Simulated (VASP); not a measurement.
# Ti4Be6Ga2H (a cell with a defect) in VASP: single point with PBEsol

Aim: the single point of Ti4Be6Ga2H (a cell with a defect) with PBEsol.

Program: VASP 6.6.1. These are calculated values, not measurements. Logs are shortened: lines on timing, memory, paths and dates and some standing lists are left out, and cuts for length are marked.

## 1. The cell of the first run

The cell holds a defect, 13 atoms: a = 4.715 Å, b = 4.715 Å, c = 9.430 Å, α = 59.19°, β = 59.19°, γ = 59.19°.

## 2. Single point, PBEsol

The input, INCAR:

```
SYSTEM = Ti4Be6Ga2H
ALGO = Normal
EDIFF = 1E-6
ENCUT = 520
GGA = PS
GGA_COMPAT = .FALSE.
ISIF = 2
ISMEAR = -1
LASPH = .TRUE.
LCHARG = .TRUE.
LELF = .TRUE.
LREAL = .FALSE.
LVHAR = .TRUE.
LWAVE = .FALSE.
NBANDS = 56
NELM = 120
PREC = Accurate
SIGMA = 0.1
```

The input, KPOINTS:

```
k-points
0
G
  3 3 2
  0 0 0
```

The input, POSCAR:

```
Ti4Be6Ga2H
1.0
    2.3286808200      1.3444645000      3.8730982800
   -2.3286808200      1.3444645000      3.8730982800
    0.0000000000     -5.3778580000      7.7461965600
Ti Be Ga H
4 6 2 1
Direct
    0.1293659454      0.1105169921      0.0641955968
    0.8879898860      0.8691512989      0.4366377334
    0.1396630245      0.1080310198      0.5665928355
    0.8881981869      0.8658652804      0.9359058748
    0.0169831162      0.4949909246      0.2393931380
    0.5167610466     -0.0130072925      0.2471845824
    0.5136817986      0.4853432881     -0.0003738810
    0.0102049817      0.4861293947      0.7530666689
    0.5078228270     -0.0157613804      0.7550745986
    0.4912314595      0.4960863992      0.5043717247
    0.5049659145      0.4913432907      0.2494342848
    0.5126498783      0.4872650761      0.7504204259
   -0.1195180668      0.2590457065      0.4355964163
```

Potentials or basis: VASP PAW PBE potentials, release 64 (Ti_sv, Be, Ga_d, H).

The run is started by

```sh
> cat potpaw_PBE.64/Ti_sv/POTCAR potpaw_PBE.64/Be/POTCAR potpaw_PBE.64/Ga_d/POTCAR potpaw_PBE.64/H/POTCAR > POTCAR
> mpirun -np 1 vasp_std > vasp.out
```

OUTCAR:

```text
SYSTEM = Ti4Be6Ga2H
   EDIFF = 1E-6
   ENCUT = 520
   GGA = PS
   ISIF = 2
   ISMEAR = -1
   LASPH = .TRUE.
   LREAL = .FALSE.
   NELM = 120
   PREC = Accurate

 ion  position               nearest neighbor table
   1  0.129  0.111  0.064-  11 2.71  11 2.73  12 2.76   2 2.84   4 2.88   4 2.88   4 2.89
   2  0.888  0.869  0.437-  13 1.82  11 2.72  11 2.74  12 2.75   1 2.84   3 2.85   3 2.90   3 2.91

   3  0.140  0.108  0.567-  13 1.81  12 2.71  12 2.73  11 2.75   4 2.81   2 2.85   2 2.90   2 2.91

   4  0.888  0.866  0.936-  12 2.72  12 2.73  11 2.75   3 2.81   1 2.88   1 2.88   1 2.89
   5  0.017  0.495  0.239-  13 1.57   7 2.27   6 2.31  11 2.34   6 2.35  11 2.38
   6  0.517  0.987  0.247-   5 2.31   7 2.31  10 2.34   5 2.35  11 2.36  11 2.36
   7  0.514  0.485  1.000-   5 2.27   9 2.30   8 2.30   6 2.31  12 2.35  11 2.35
   8  0.010  0.486  0.753-  10 2.28   7 2.30   9 2.33   9 2.33  12 2.36  12 2.36
   9  0.508  0.984  0.755-   7 2.30   8 2.33   8 2.33  12 2.35  10 2.36  12 2.36
  10  0.491  0.496  0.504-  13 1.57   8 2.28   6 2.34  12 2.35   9 2.36  11 2.38
  11  0.505  0.491  0.249-   5 2.34   7 2.35   6 2.36   6 2.36   5 2.38  10 2.38   1 2.71   2 2.72
                             1 2.73   2 2.74   3 2.75   4 2.75
  12  0.513  0.487  0.750-   7 2.35  10 2.35   9 2.35   8 2.36   8 2.36   9 2.36   3 2.71   4 2.72
                             3 2.73   4 2.73   2 2.75   1 2.76
  13  0.880  0.259  0.436-  10 1.57   5 1.57   3 1.81   2 1.82

  LATTYP: Found a base centered monoclinic cell.
 ALAT       =     8.1996280594
 B/A-ratio  =     0.5679966952
 C/A-ratio  =     0.9837991360
 COS(beta)  =    -0.3279330453

  Lattice vectors:

 A1 = (   2.3286808200,   1.3444645000,   3.8730982800)
 A2 = (  -2.3286808200,   1.3444645000,   3.8730982800)
 A3 = (   0.0000000000,  -8.0667870000,   0.0000000000)

Analysis of symmetry for initial positions (statically):
=====================================================================
 Subroutine PRICEL returns:
 Original cell was already a primitive cell.

 Routine SETGRP: Setting up the symmetry group for a
 base centered monoclinic supercell.

 Subroutine GETGRP returns: Found  1 space group operations
 (whereof  1 operations were pure point group operations)
 out of a pool of  4 trial point group operations.

The static configuration has the point symmetry C_1 .

Analysis of symmetry for dynamics (positions and initial velocities):
=====================================================================
 Subroutine PRICEL returns:
 Original cell was already a primitive cell.

 Routine SETGRP: Setting up the symmetry group for a
 base centered monoclinic supercell.

 Subroutine GETGRP returns: Found  1 space group operations
 (whereof  1 operations were pure point group operations)
 out of a pool of  4 trial point group operations.

The dynamic configuration has the point symmetry C_1 .

 Subroutine INISYM returns: Found  1 space group operations
 (whereof  1 operations are pure point group operations),
 and found     1 'primitive' translations

----------------------------------------------------------------------------------------

                                     Primitive cell

  volume of cell :     145.5121

  direct lattice vectors                    reciprocal lattice vectors
     2.328680820  1.344464500  3.873098280     0.214713840  0.123965093  0.086063743
    -2.328680820  1.344464500  3.873098280    -0.214713840  0.123965093  0.086063743
     0.000000000 -5.377858000  7.746196560     0.000000000 -0.123965093  0.043031871

  length of vectors
     4.715000471  4.715000471  9.430000945     0.262443032  0.262443032  0.131221516

  position of ions in fractional coordinates (direct lattice)
     0.129365945  0.110516992  0.064195597
     0.887989886  0.869151299  0.436637733
     0.139663025  0.108031020  0.566592836
     0.888198187  0.865865280  0.935905875
     0.016983116  0.494990925  0.239393138
     0.516761047  0.986992708  0.247184582
     0.513681799  0.485343288  0.999626119
     0.010204982  0.486129395  0.753066669
     0.507822827  0.984238620  0.755074599
     0.491231459  0.496086399  0.504371725
     0.504965914  0.491343291  0.249434285
     0.512649878  0.487265076  0.750420426
     0.880481933  0.259045706  0.435596416

  ion indices of the primitive-cell ions
   primitive index   ion index
                 1           1
                 2           2
                 3           3
                 4           4
                 5           5
                 6           6
                 7           7
                 8           8
                 9           9
                10          10
                11          11
                12          12
                13          13

----------------------------------------------------------------------------------------

 KPOINTS: k-points

Automatic generation of k-mesh.
 Grid dimensions read from file:
 generate k-points for:    3    3    2

 Generating k-lattice:

  Cartesian coordinates                     Fractional coordinates (reciprocal lattice)
     0.071571280  0.041321698  0.028687914     0.333333333  0.000000000  0.000000000
    -0.071571280  0.041321698  0.028687914     0.000000000  0.333333333  0.000000000
     0.000000000 -0.061982546  0.021515936     0.000000000  0.000000000  0.500000000

  Length of vectors
     0.087481011  0.087481011  0.065610758

  Shift w.r.t. Gamma in fractional coordinates (k-lattice)
     0.000000000  0.000000000  0.000000000

 Subroutine IBZKPT returns following result:
 ===========================================

 Found     10 irreducible k-points:

 Following reciprocal coordinates:
            Coordinates               Weight
  0.000000  0.000000  0.000000      1.000000
  0.333333 -0.000000  0.000000      2.000000
  0.000000 -0.333333 -0.000000      2.000000
  0.333333  0.333333  0.000000      2.000000
 -0.333333  0.333333  0.000000      2.000000
  0.000000  0.000000  0.500000      1.000000
  0.333333 -0.000000  0.500000      2.000000
  0.000000 -0.333333  0.500000      2.000000
  0.333333  0.333333  0.500000      2.000000
 -0.333333  0.333333  0.500000      2.000000
   k-points           NKPTS =     10   k-points in BZ     NKDIM =     10   number of bands    NBANDS=     56
   number of dos      NEDOS =    301   number of ions     NIONS =     13
   total plane-waves  NPLWV =  90720
   dimension x,y,z NGX =    36 NGY =   36 NGZ =   70
   dimension x,y,z NGXF=    72 NGYF=   72 NGZF=  140
   ions per type =               4   6   2   1
   NGX,Y,Z   is equivalent  to a cutoff of  12.69, 12.69, 12.34 a.u.
   NGXF,Y,Z  is equivalent  to a cutoff of  25.39, 25.39, 24.68 a.u.
 SYSTEM =  Ti4Be6Ga2H
   PREC   = accura    normal or accurate (medium, high low for compatibility)
   ISTART =      0    job   : 0-new  1-cont  2-samecut
   ICHARG =      2    charge: 1-file 2-atom 10-const
   ISPIN  =      1    spin polarized calculation?
   LNONCOLLINEAR =      F non collinear calculations
   LSORBIT =      F    spin-orbit coupling
   LASPH  =      T    aspherical Exc in radial PAW
   ENCUT  =  520.0 eV  38.22 Ry    6.18 a.u.   8.77  8.77 17.53*2*pi/ulx,y,z
   NELM   =    120;   NELMIN=  2; NELMDL= -5     # of ELM steps
   EDIFF  = 0.1E-05   stopping-criterion for ELM
   LREAL  =      F    real-space projection
   EDIFFG = 0.1E-04   stopping-criterion for IOM
   NSW    =      0    number of steps for IOM
   IBRION =     -1    ionic relax: 0-MD 1-quasi-New 2-CG
   NFREE  =      0    steps in history (QN), initial steepest desc. (CG)
   ISIF   =      2    stress and relaxation
   ISYM   =      2    0-nonsym 1-usesym 2-fastsym
   POTIM  = 0.5000    time-step for ionic-motion
   TEBEG  =    0.0;   TEEND  =   0.0 temperature during run
   PSTRESS=    0.0 pullay stress
   NELECT =      87.0000    total number of electrons
   NUPDOWN=      -1.0000    fix difference up-down
   EMIN   =  10.00;   EMAX   =-10.00  energy-range for DOS
   EFERMI =   0.00;   METHOD = LEGACY
   ISMEAR =    -1;   SIGMA  =   0.10  broadening in eV -4-tet -1-fermi 0-gaus
   EFERMI_NEDOS =   21; number of points for ismear=-14 and -15
   IALGO  =     38    algorithm
   IMIX   =      4    mixing-type and parameters
     AMIX     =   0.40;   BMIX     =  1.00
     AMIX_MAG =   1.60;   BMIX_MAG =  1.00
  volume/ion in A,a.u.               =      11.19        75.54
  Fermi-wavevector in a.u.,A,eV,Ry     =   1.379161  2.606236 25.879429  1.902084
  Thomas-Fermi vector in A             =   2.504156
   LORBIT       =      0    0 simple, 1 ext, 2 COOP (PROOUT), +10 PAW based schemes
   GGA     = PS    functional components
   LHFCALC =     F    Hartree Fock is set to
   AEXX    =    0.0000 exact exchange contribution
   IVDW    =     0    specifies the selected vdW correction
   LEPSILON=     F    determine dielectric tensor
   LRPA    =     F    only Hartree local field effects (RPA)
 non-spin polarized calculation
  energy-cutoff  :      520.00
  volume of cell :      145.51
 maximum number of plane-waves:      3941
   NGX = 17   NGY = 17   NGZ = 35

 number of electron      87.0000003 magnetization

 Free energy of the ion-electron system (eV)
  ---------------------------------------------------
  ext. energy  EPLUGINS =         0.00000000
  ---------------------------------------------------
  free energy    TOTEN  =       -71.25410856 eV

  energy without entropy =      -70.92799314  energy(sigma->0) =      -71.09105085

 E-fermi :   7.3623     XC(G=0): -11.5823

 val. band max:        7.3616335235   @ k =  -0.3333   0.3333   0.0000
 cond. band min:       7.3693535555   @ k =   0.3333   0.3333   0.5000
 fundamental gap:      0.0077200320
 Fermi energy:         7.3622749668

 k-point     1 :       0.0000    0.0000    0.0000
  band No.  band energies     occupation
      1     -48.8420      2.00000
      2     -48.8138      2.00000
      3     -48.7642      2.00000
      4     -48.7338      2.00000
      5     -25.3242      2.00000
      6     -25.3133      2.00000
[... 47 lines left out ...]
     54      10.6078      0.00000
     55      11.3983      0.00000

 k-point     2 :       0.3333   -0.0000    0.0000
  band No.  band energies     occupation
      1     -48.8282      2.00000
      2     -48.8042      2.00000
      3     -48.7743      2.00000
      4     -48.7470      2.00000
      5     -25.3427      2.00000
      6     -25.3296      2.00000
[... 47 lines left out ...]
     54      10.3081      0.00000
     55      10.5766      0.00000

 k-point     3 :       0.0000   -0.3333   -0.0000
  band No.  band energies     occupation
      1     -48.8290      2.00000
      2     -48.8036      2.00000
      3     -48.7749      2.00000
      4     -48.7461      2.00000
      5     -25.3663      2.00000
      6     -25.3218      2.00000
[... 340 lines left out ...]
 k-point     9 :       0.3333    0.3333    0.5000
  band No.  band energies     occupation
      1     -48.8296      2.00000
      2     -48.8016      2.00000
      3     -48.7768      2.00000
      4     -48.7457      2.00000
      5     -25.3658      2.00000
      6     -25.3284      2.00000
[... 47 lines left out ...]
     54      10.5534      0.00000
     55      10.6462      0.00000

 k-point    10 :      -0.3333    0.3333    0.5000
  band No.  band energies     occupation
      1     -48.8200      2.00000
      2     -48.7929      2.00000
      3     -48.7862      2.00000
      4     -48.7546      2.00000
      5     -25.3692      2.00000
      6     -25.3312      2.00000
[... 47 lines left out ...]
     54       9.8085      0.00000
     55      10.6733      0.00000
 [bands above 55 left out]

------------------------ aborting loop because EDIFF is reached ----------------------------------------

  FORCE on cell =-STRESS in cart. coord.  units (eV):
  Direction    XX          YY          ZZ          XY          YZ          ZX
  --------------------------------------------------------------------------------------
  -------------------------------------------------------------------------------------
  Total       -1.7998996     -1.6206666     -1.4102254      0.1205113     -0.4678357      0.5057938
  in kB      -19.8179992    -17.8445336    -15.5274469      1.3269035     -5.1511579      5.5691002
  external PRESSURE =     -17.7299932 kB  Pullay stress =       0.0000000 kB

 VOLUME and BASIS-vectors are now :
 -----------------------------------------------------------------------------
  energy-cutoff  :      520.00
  volume of cell :      145.51
      direct lattice vectors                 reciprocal lattice vectors
     2.328680820  1.344464500  3.873098280     0.214713840  0.123965093  0.086063743
    -2.328680820  1.344464500  3.873098280    -0.214713840  0.123965093  0.086063743
     0.000000000 -5.377858000  7.746196560     0.000000000 -0.123965093  0.043031871

 POSITION                                       TOTAL-FORCE (eV/Angst)
 -----------------------------------------------------------------------------------
      0.04389     -0.02272      1.42636        -0.000762      0.000008     -0.000785
      0.04387      0.01424     10.18786         0.001875     -0.004780     -0.007369
      0.07366     -2.71404      5.34828         0.003333      0.001807      0.006896
      0.05201     -2.67489     14.04337        -0.000271     -0.000503      0.000349
     -1.11313     -0.59909      3.83731        -0.001050      0.004686     -0.001602
     -1.09502      0.69242      7.73893        -0.001936     -0.000748      0.001357
      0.06599     -4.03269     11.61262        -0.002026     -0.001312     -0.000374
     -1.10828     -3.38258      7.75575        -0.001698     -0.000437     -0.001242
     -1.10942     -2.05466     11.62786         0.001178      0.001139     -0.001301
     -0.01131     -1.38503      7.73094        -0.003990     -0.000764      0.001335
      0.03172     -0.00192      5.79097         0.001481      0.004917     -0.003257
      0.05911     -2.69130      9.68567         0.000963     -0.001309      0.002642
      1.44713     -0.81052      7.78772         0.002902     -0.002705      0.003353
 -----------------------------------------------------------------------------------
    total drift:                                0.000132      0.000265     -0.000209

  FREE ENERGIE OF THE ION-ELECTRON SYSTEM (eV)
  ---------------------------------------------------
  free  energy   TOTEN  =       -71.2541085607 eV

  energy  without entropy=      -70.9279931423  energy(sigma->0) =      -71.09105085
```

Run time: 70 s. Hardware: 1 thread of Intel Xeon 6975P-C (Granite Rapids), shared host; peak memory 0.32 GiB.

Results:

| Property | Result |
| --- | --- |
| Free energy | -71.2541 eV |
| Pressure | -1.8 GPa |
| Largest force | 0.009 eV/Å |
| Band gap on the k mesh | zero (an odd number of electrons rules out a gap without spin polarisation) |

Forces in eV/Å, atoms in the order of the input:
```
Ti  -0.001  0.000 -0.001
Ti   0.002 -0.005 -0.007
Ti   0.003  0.002  0.007
Ti   0.000 -0.001  0.000
Be  -0.001  0.005 -0.002
Be  -0.002 -0.001  0.001
Be  -0.002 -0.001  0.000
Be  -0.002  0.000 -0.001
Be   0.001  0.001 -0.001
Be  -0.004 -0.001  0.001
Ga   0.001  0.005 -0.003
Ga   0.001 -0.001  0.003
H    0.003 -0.003  0.003
```

Levels at points of the mesh, in eV from the Fermi level:
```
           k point  band 42  band 43  band 44  band 45  band 46  band 47
(0.00, 0.00, 0.00)    -0.83    -0.74    -0.45    -0.24    -0.11     2.03
(0.00, 0.00, 0.50)    -0.62    -0.51    -0.42     0.11     0.19     2.46
```

Caveat: the k points lie up to 0.55 Å⁻¹ apart, too coarse for converged energies and pressures of a metal; the PAW data sets were made with another functional, which shifts forces and pressure a little.
